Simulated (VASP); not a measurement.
Ce2SeF4, 7 atoms in the cell. Symmetry: R-3m, No. 166, trigonal system. Conventional cell: a = 4.138 Å, b = 4.138 Å, c = 22.995 Å, α = 90.00°, β = 90.00°, γ = 120.00°. Around Ce (site symmetry 3m) lie 7 F at 2.40 to 2.64 Å. Around Se (site symmetry -3m) lie 6 Ce at 3.16 Å and 8 F at 3.20 to 3.28 Å. F (site symmetry 3m) has 3 Ce at 2.40 Å and 3 F at 2.57 Å as nearest neighbours. F (site symmetry 3m) has 4 Ce at 2.40 to 2.64 Å and 6 F at 2.57 to 2.71 Å as nearest neighbours. The cell comes from a database or a generator and needn't be the stable form of this composition.

* Program: VASP 6.6.1
* Task: single point
* Functional: PBE
* Potentials or basis: VASP PAW PBE potentials, release 64 (Ce, Se, F)
* Cutoff: 520 eV
* k mesh: 8 × 8 × 8
* Occupations: fermi-dirac, width 0.05 eV
* Spin: collinear spin, ferromagnetic start
* Starting moments: [1.0, 1.0, 0.0, 0.0, 0.0, 0.0, 0.0] μB
* Further INCAR settings: ALGO = Normal; EDIFF = 1e-07; NBANDS = 42

Potentials or basis: VASP PAW PBE potentials, release 64 (Ce, Se, F).

Launch:

```bash
$ cat potpaw_PBE.64/Ce/POTCAR potpaw_PBE.64/Se/POTCAR potpaw_PBE.64/F/POTCAR > POTCAR
$ mpirun -np 1 vasp_std > vasp.out
```

Hardware: 1 thread of Intel(R) Xeon(R) 6975P-C (Granite Rapids) (shared host).

Task: How long does it take, and how much memory?

Result: Wall time 34 min on 1 thread of Intel(R) Xeon(R) 6975P-C (Granite Rapids), with other jobs on the host, peak memory 0.93 GiB. Counts: scf iterations 20, k points 65.
